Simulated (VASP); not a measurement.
Input:

```
CELL_PARAMETERS angstrom
      2.84843     0.00000     0.00000
      0.00000     2.84843     0.00000
      0.00000     0.00000     2.84843
ATOMIC_POSITIONS crystal
  Cr 0.00000 0.00000 0.00000
  Cr 0.50000 0.50000 0.50000
```
Starting moments (μB, in the order of the record's atoms Cr Cr): 0.7 -0.7.

Calculation: optB88-vdW, VASP's PBE PAW potentials (set 64) (plane waves; VASP). Settings: 520 eV cut-off, 13×13×13 Γ-centred mesh, first-order Methfessel-Paxton smearing of 0.10 eV, potentials Cr_pv.

Q: Give the energy at these volumes per atom, relative to the lowest: 10.82, 11.17, 11.52, 11.86, 12.21 Å³.

A: 33.0, 8.8, 0.0, 5.0, 21.5 meV/atom. A third-order Birch-Murnaghan fit gives B0 = 206 GPa and B0′ = 4.1.

Measured: a 2.877 Å at 0 K (computed value off by -1.0 %), as given by H. Levämäki et al., Physical Review B (2014), arXiv:1402.3671 [corrected for temperature and zero-point phonon effects].

The compound is Cr in the bcc, AFM order structure. It was relaxed first.
